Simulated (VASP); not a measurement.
SrSi2Ag2: single point with PBEsol

SrSi2Ag2:

```
Sr Si Ag
1.0
    -1.96245    1.96245    4.89356
     1.96245   -1.96245    4.89356
     1.96245    1.96245   -4.89356
Sr Si Ag
1 2 2
Direct
  0.00000 0.00000 0.00000
  0.39039 0.39039 0.00000
  0.60961 0.60961 0.00000
  0.75000 0.25000 0.50000
  0.25000 0.75000 0.50000
```

```json
{"Program": "VASP 6.6.1", "Task": "single point", "Functional": "PBEsol", "Potentials or basis": "VASP PAW PBE potentials, release 64 (Sr_sv, Si, Ag)", "Cutoff": "520 eV", "k mesh": "12 × 12 × 12", "Occupations": "gaussian, width 0.1 eV", "Spin": "no spin polarisation", "Dipole correction": "no", "Further INCAR settings": "ALGO = Fast; EDIFF = 1e-06; NBANDS = 28"}
```

```
Pressure               : 40.2 GPa
Largest force          : 0.033 eV/Å
Band gap on the k mesh : zero (bands 20 and 21 overlap by 3.48 eV)
```

Forces on the atoms (eV/Å):
```
Sr   0.000  0.000  0.000
Si   0.000  0.000 -0.033
Si   0.000  0.000  0.033
Ag   0.000  0.000  0.000
Ag   0.000  0.000  0.000
```

Stress tensor (GPa, compression positive):
```
40.12  0.00  0.00
 0.00 40.12  0.00
 0.00  0.00 40.30
```

Levels at points of the mesh, in eV from the Fermi level:
```tsv
k point	band 16	band 17	band 18	band 19	band 20	band 21	band 22	band 23	band 24	band 25
(0.00, 0.00, 0.00)	-4.04	-3.99	-1.36	-1.36	-0.09	1.11	1.11	4.17	4.48	5.11
(0.50, 0.00, 0.00)	-5.86	-4.43	-3.11	-1.02	0.81	1.52	2.66	3.76	4.35	4.45
(0.50, 0.50, 0.00)	-4.46	-3.72	-2.19	-2.09	-2.06	-1.72	3.35	3.85	5.13	6.11
(0.50, 0.50, 0.50)	-3.99	-1.36	-1.36	-0.68	0.58	3.68	3.68	3.99	4.12	4.61
```

Wall time 5.3 min on 1 thread of AMD EPYC 9R45 96-Core Processor (Zen 5), on a shared host, peak memory 0.48 GiB.

Caveat: the cell stands under pressure; the PAW data sets were made with another functional, which shifts forces and pressure a little.
